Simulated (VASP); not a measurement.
# SnAs (Fm-3m) in VASP: further runs

SnAs is run at these levels: r2SCAN; tasks: single point.

Everything below comes from runs of VASP 6.6.1. Logs are shortened: lines on timing, memory, paths and dates and some standing lists are left out, and cuts for length are marked.

## Step 1: The cell of the first run

It takes space group Fm-3m (No. 225, cubic). Conventional cell: a = 5.749 Å, b = 5.749 Å, c = 5.749 Å, α = 90.00°, β = 90.00°, γ = 90.00°. Sn (site symmetry m-3m) has 6 As at 2.87 Å within 3.8 Å. Within 3.8 Å of As (site symmetry m-3m) lie 6 Sn at 2.87 Å.

## Step 2: Single point, r2SCAN

POSCAR

```
SnAs
1.0
    0.0000000000      2.8742580730      2.8742580730
    2.8742580730      0.0000000000      2.8742580730
    2.8742580730      2.8742580730      0.0000000000
Sn As
1 1
Direct
    0.0000000000      0.0000000000      0.0000000000
    0.5000000000      0.5000000000      0.5000000000
```

INCAR.step1

```
SYSTEM = SnAs
ALGO = Normal
EDIFF = 1E-4
ENCUT = 520
GGA = PE
ISMEAR = 0
LASPH = .TRUE.
LCHARG = .FALSE.
LREAL = .FALSE.
LWAVE = .TRUE.
NBANDS = 16
NELM = 100
PREC = Accurate
SIGMA = 0.15
```

INCAR.step2

```
SYSTEM = SnAs
ALGO = Normal
EDIFF = 1E-6
ENCUT = 520
ISIF = 2
ISMEAR = 0
ISTART = 1
LASPH = .TRUE.
LCHARG = .FALSE.
LMIXTAU = .TRUE.
LREAL = .FALSE.
LWAVE = .FALSE.
METAGGA = R2SCAN
NBANDS = 16
NELM = 100
PREC = Accurate
SIGMA = 0.15
```

KPOINTS

```
k-points
0
G
  18 18 18
  0 0 0
```

Potentials or basis: VASP PAW PBE potentials, release 64 (Sn_d, As).

Run with:

```
> cat potpaw_PBE.64/Sn_d/POTCAR potpaw_PBE.64/As/POTCAR > POTCAR
> cp INCAR.step1 INCAR
> mpirun -np 1 vasp_std > vasp.out
> cp INCAR.step2 INCAR
> mpirun -np 1 vasp_std > vasp.out
```

OUTCAR:

```text
SYSTEM = SnAs
   EDIFF = 1E-6
   ENCUT = 520
   ISIF = 2
   ISMEAR = 0
   ISTART = 1
   LASPH = .TRUE.
   LREAL = .FALSE.
   METAGGA = R2SCAN
   NELM = 100
   PREC = Accurate

 ion  position               nearest neighbor table
   1  0.000  0.000  0.000-   2 2.87   2 2.87   2 2.87   2 2.87   2 2.87   2 2.87
   2  0.500  0.500  0.500-   1 2.87   1 2.87   1 2.87   1 2.87   1 2.87   1 2.87

  LATTYP: Found a face centered cubic cell.
 ALAT       =     5.7485161460

  Lattice vectors:

 A1 = (   0.0000000000,   2.8742580730,   2.8742580730)
 A2 = (   2.8742580730,   0.0000000000,   2.8742580730)
 A3 = (   2.8742580730,   2.8742580730,   0.0000000000)

Analysis of symmetry for initial positions (statically):
=====================================================================
 Subroutine PRICEL returns:
 Original cell was already a primitive cell.

 Routine SETGRP: Setting up the symmetry group for a
 face centered cubic supercell.

 Subroutine GETGRP returns: Found 48 space group operations
 (whereof 48 operations were pure point group operations)
 out of a pool of 48 trial point group operations.

The static configuration has the point symmetry O_h .

Analysis of symmetry for dynamics (positions and initial velocities):
=====================================================================
 Subroutine PRICEL returns:
 Original cell was already a primitive cell.

 Routine SETGRP: Setting up the symmetry group for a
 face centered cubic supercell.

 Subroutine GETGRP returns: Found 48 space group operations
 (whereof 48 operations were pure point group operations)
 out of a pool of 48 trial point group operations.

The dynamic configuration has the point symmetry O_h .

 Subroutine INISYM returns: Found 48 space group operations
 (whereof 48 operations are pure point group operations),
 and found     1 'primitive' translations

----------------------------------------------------------------------------------------

                                     Primitive cell

  volume of cell :      47.4906

  direct lattice vectors                    reciprocal lattice vectors
     0.000000000  2.874258073  2.874258073    -0.173957935  0.173957935  0.173957935
     2.874258073  0.000000000  2.874258073     0.173957935 -0.173957935  0.173957935
     2.874258073  2.874258073  0.000000000     0.173957935  0.173957935 -0.173957935

[... 75 lines left out ...]
   ISTART =      1    job   : 0-new  1-cont  2-samecut
   ICHARG =      0    charge: 1-file 2-atom 10-const
   ISPIN  =      1    spin polarized calculation?
   LNONCOLLINEAR =      F non collinear calculations
   LSORBIT =      F    spin-orbit coupling
   LASPH  =      T    aspherical Exc in radial PAW
   ENCUT  =  520.0 eV  38.22 Ry    6.18 a.u.   7.56  7.56  7.56*2*pi/ulx,y,z
   NELM   =    100;   NELMIN=  2; NELMDL=  0     # of ELM steps
   EDIFF  = 0.1E-05   stopping-criterion for ELM
   LREAL  =      F    real-space projection
   EDIFFG = 0.1E-04   stopping-criterion for IOM
   NSW    =      0    number of steps for IOM
   IBRION =     -1    ionic relax: 0-MD 1-quasi-New 2-CG
   NFREE  =      0    steps in history (QN), initial steepest desc. (CG)
   ISIF   =      2    stress and relaxation
   ISYM   =      2    0-nonsym 1-usesym 2-fastsym
   POTIM  = 0.5000    time-step for ionic-motion
   TEBEG  =    0.0;   TEEND  =   0.0 temperature during run
   PSTRESS=    0.0 pullay stress
   NELECT =      19.0000    total number of electrons
   NUPDOWN=      -1.0000    fix difference up-down
   EMIN   =  10.00;   EMAX   =-10.00  energy-range for DOS
   EFERMI =   0.00;   METHOD = LEGACY
   ISMEAR =     0;   SIGMA  =   0.15  broadening in eV -4-tet -1-fermi 0-gaus
   EFERMI_NEDOS =   21; number of points for ismear=-14 and -15
   IALGO  =     38    algorithm
   IMIX   =      4    mixing-type and parameters
     AMIX     =   0.40;   BMIX     =  1.00
     AMIX_MAG =   1.60;   BMIX_MAG =  1.00
  volume/ion in A,a.u.               =      23.75       160.24
  Fermi-wavevector in a.u.,A,eV,Ry     =   1.206304  2.279585 19.798796  1.455170
  Thomas-Fermi vector in A             =   2.341976
   LORBIT       =      0    0 simple, 1 ext, 2 COOP (PROOUT), +10 PAW based schemes
   METAGGA = R2SCAN    functional components
   LHFCALC =     F    Hartree Fock is set to
   AEXX    =    0.0000 exact exchange contribution
   IVDW    =     0    specifies the selected vdW correction
   LEPSILON=     F    determine dielectric tensor
   LRPA    =     F    only Hartree local field effects (RPA)
 non-spin polarized calculation
 Gauss-broadening in eV      SIGMA  =   0.15
  energy-cutoff  :      520.00
  volume of cell :       47.49
 maximum number of plane-waves:      1303
   NGX = 15   NGY = 15   NGZ = 15

 number of electron      18.9999989 magnetization

 Free energy of the ion-electron system (eV)
  ---------------------------------------------------
  ext. energy  EPLUGINS =         0.00000000
  ---------------------------------------------------
  free energy    TOTEN  =       -39.55541573 eV

  energy without entropy =      -39.54696370  energy(sigma->0) =      -39.55118971

 E-fermi :   6.8436     XC(G=0): -10.9080

 val. band max:        6.8347070164   @ k =  -0.3889   0.3889   0.1667
 cond. band min:       6.8673473456   @ k =  -0.3889   0.2222   0.0556
 fundamental gap:      0.0326403292
 Fermi energy:         6.8436492152

 k-point     1 :       0.0000    0.0000    0.0000
  band No.  band energies     occupation
      1     -15.4822      2.00000
      2     -15.4822      2.00000
      3     -15.4644      2.00000
      4     -15.4644      2.00000
      5     -15.4644      2.00000
      6      -6.8727      2.00000
[... 433 lines left out ...]
      3     -15.4628      2.00000
      4     -15.4559      2.00000
      5     -15.4535      2.00000
      6      -6.1432      2.00000
[... 8 lines left out ...]
     15      14.3596      0.00000
     16      15.4491      0.00000

 [... further k-points ...]
[... 5 lines left out ...]
  --------------------------------------------------------------------------------------
  -------------------------------------------------------------------------------------
  Total        0.0266790      0.0266790      0.0266790     -0.0000000      0.0000000      0.0000000
  in kB        0.9000614      0.9000614      0.9000614     -0.0000000      0.0000000      0.0000000
  external PRESSURE =       0.9000614 kB  Pullay stress =       0.0000000 kB

 VOLUME and BASIS-vectors are now :
 -----------------------------------------------------------------------------
  energy-cutoff  :      520.00
  volume of cell :       47.49
      direct lattice vectors                 reciprocal lattice vectors
     0.000000000  2.874258073  2.874258073    -0.173957935  0.173957935  0.173957935
     2.874258073  0.000000000  2.874258073     0.173957935 -0.173957935  0.173957935
     2.874258073  2.874258073  0.000000000     0.173957935  0.173957935 -0.173957935

 POSITION                                       TOTAL-FORCE (eV/Angst)
 -----------------------------------------------------------------------------------
      0.00000      0.00000      0.00000        -0.000000     -0.000000     -0.000000
      2.87426      2.87426      2.87426         0.000000      0.000000      0.000000
 -----------------------------------------------------------------------------------
    total drift:                               -0.000000      0.000000      0.000000

  FREE ENERGIE OF THE ION-ELECTRON SYSTEM (eV)
  ---------------------------------------------------
  free  energy   TOTEN  =       -39.5554157264 eV

  energy  without entropy=      -39.5469636999  energy(sigma->0) =      -39.55118971
```

OSZICAR.step1:

```text
N       E                     dE             d eps       ncg     rms          rms(c)
DAV:   1     0.115633140489E+03    0.11563E+03   -0.90482E+03  6360   0.145E+03
DAV:   2     0.579741995072E+00   -0.11505E+03   -0.11183E+03  6944   0.363E+02
DAV:   3    -0.851621211460E+01   -0.90960E+01   -0.90377E+01  7864   0.837E+01
DAV:   4    -0.872382900720E+01   -0.20762E+00   -0.20757E+00  7432   0.137E+01
DAV:   5    -0.873083788587E+01   -0.70089E-02   -0.70088E-02  8728   0.236E+00    0.267E+00
DAV:   6    -0.863292934358E+01    0.97909E-01   -0.19932E-01  9344   0.412E+00    0.156E+00
DAV:   7    -0.862932580699E+01    0.36035E-02   -0.46633E-02  8328   0.144E+00    0.563E-01
DAV:   8    -0.862997099206E+01   -0.64519E-03   -0.42047E-03  7968   0.666E-01    0.632E-02
DAV:   9    -0.863004949274E+01   -0.78501E-04   -0.35938E-04  8312   0.224E-01
   1 F= -.86300495E+01 E0= -.86256234E+01  d E =-.885218E-02
```

It took 7 min on 1 thread of Intel Xeon 6975P-C, shared host; peak memory 0.29 GiB.

What came out:

```yaml
Free_energy: -39.5554 eV
Pressure: 0.1 GPa
Band_gap_on_the_k_mesh: zero (an odd number of electrons rules out a gap without spin polarisation)
```

Caveat: the PAW data sets were made with another functional, which shifts forces and pressure a little; spin-orbit coupling is left out, which moves the levels of the heavy elements.

## Step 3: Single point, r2SCAN

POSCAR is that of step 2.

INCAR.step1

```
SYSTEM = SnAs
  PREC = Accurate
  ENCUT = 520
  ISMEAR = 0
  SIGMA = 0.15
  LREAL = .FALSE.
  LASPH = .TRUE.
  NELM = 100
  NBANDS = 16
  GGA = PE
  ALGO = Normal
  EDIFF = 1E-4
  LWAVE = .TRUE.
  LCHARG = .FALSE.
```

INCAR.step2

```
SYSTEM = SnAs
  PREC = Accurate
  ENCUT = 520
  EDIFF = 1E-6
  ISMEAR = 0
  SIGMA = 0.15
  LREAL = .FALSE.
  LASPH = .TRUE.
  NELM = 100
  ALGO = Normal
  ISIF = 2
  LWAVE = .FALSE.
  LCHARG = .FALSE.
  METAGGA = R2SCAN
  LMIXTAU = .TRUE.
  NBANDS = 16
  ISTART = 1
```

KPOINTS

```
regular mesh
0
G
  20 20 20
  0 0 0
```

Potentials or basis: VASP PAW PBE potentials, release 64 (Sn_d, As).

Run with:

```
> cat potpaw_PBE.64/Sn_d/POTCAR potpaw_PBE.64/As/POTCAR > POTCAR
> cp INCAR.step1 INCAR
> mpirun -np 1 vasp_std > vasp.out
> cp INCAR.step2 INCAR
> mpirun -np 1 vasp_std > vasp.out
```

Wall time 8.5 min (1 thread of Intel Xeon 6975P-C, shared host); peak memory 0.33 GiB.

Results (log left out):

| Quantity | Value |
| --- | --- |
| Free energy | -39.5580 eV |
| Pressure | 0.1 GPa |
| Band gap on the k mesh | zero (an odd number of electrons rules out a gap without spin polarisation) |

Levels at points of the mesh, in eV from the Fermi level:
```
           k point  band 7  band 8  band 9  band 10  band 11  band 12  band 13  band 14
(0.00, 0.00, 0.00)   -2.59   -1.30   -1.30    -1.30     5.71     5.71     5.71     6.37
(0.50, 0.00, 0.00)   -8.79   -0.79   -0.79     1.13     1.41     1.41     2.57    10.45
(0.50, 0.50, 0.00)   -6.04   -5.69   -3.52    -3.52     3.08     7.85     7.85     9.51
```

Caveat: the PAW data sets were made with another functional, which shifts forces and pressure a little; spin-orbit coupling is left out, which moves the levels of the heavy elements.

## Step 4: Single point, r2SCAN

POSCAR is that of step 3.

INCAR.step1

```
ALGO = Normal
EDIFF = 1E-4
ENCUT = 520
GGA = PE
ISMEAR = 0
LASPH = True
LCHARG = False
LREAL = False
LWAVE = True
NBANDS = 16
NELM = 100
PREC = Accurate
SIGMA = 0.1
```

INCAR.step2

```
ALGO = Normal
EDIFF = 1E-6
ENCUT = 520
ISIF = 2
ISMEAR = 0
ISTART = 1
LASPH = True
LCHARG = False
LMIXTAU = True
LREAL = False
LWAVE = False
METAGGA = R2SCAN
NBANDS = 16
NELM = 100
PREC = Accurate
SIGMA = 0.1
```

KPOINTS

```
k-points
0
Gamma
  12 12 12
```

Run with:

```
> cat potpaw_PBE.64/Sn_d/POTCAR potpaw_PBE.64/As/POTCAR > POTCAR
> cp INCAR.step1 INCAR
> mpirun -np 1 vasp_std > vasp.out
> cp INCAR.step2 INCAR
> mpirun -np 1 vasp_std > vasp.out
```

Run time: 2.1 min. Hardware: 1 thread of Intel Xeon 6975P-C, shared host; peak memory 0.21 GiB.

Results (log left out):

* Free energy: -39.5634 eV
* Pressure: 0.0 GPa
* Band gap on the k mesh: zero (an odd number of electrons rules out a gap without spin polarisation)

Levels at points of the mesh, in eV from the Fermi level:
```csv
k point,band 7,band 8,band 9,band 10,band 11,band 12,band 13,band 14
"(0.00, 0.00, 0.00)",-2.61,-1.32,-1.32,-1.32,5.69,5.69,5.69,6.35
"(0.50, 0.00, 0.00)",-8.81,-0.81,-0.81,1.11,1.39,1.39,2.54,10.42
"(0.50, 0.50, 0.00)",-6.06,-5.71,-3.54,-3.54,3.06,7.82,7.82,9.49
```

Caveat: the PAW data sets were made with another functional, which shifts forces and pressure a little; spin-orbit coupling is left out, which moves the levels of the heavy elements.

## Step 5: The runs side by side

```csv
k mesh,smearing,gap on the mesh (eV),pressure (GPa)
18 × 18 × 18,gaussian 0.15 eV,none,0.1
20 × 20 × 20,gaussian 0.15 eV,none,0.1
12 × 12 × 12,gaussian 0.1 eV,none,0.0
```

Alike in all rows: task single point; level r2SCAN; potentials or basis VASP PAW PBE potentials, release 64 (Sn_d, As); no spin polarisation; cell a = 4.065 Å, angles 60.0°, 2 atoms; cutoff (eV) 520.

Caveats: the PAW data sets were made with another functional, which shifts forces and pressure a little; spin-orbit coupling is left out, which moves the levels of the heavy elements.

Absolute energies hang on the potentials; compare differences alone.

The gap in the log of VASP goes by the Fermi energy; the results here count the filled bands.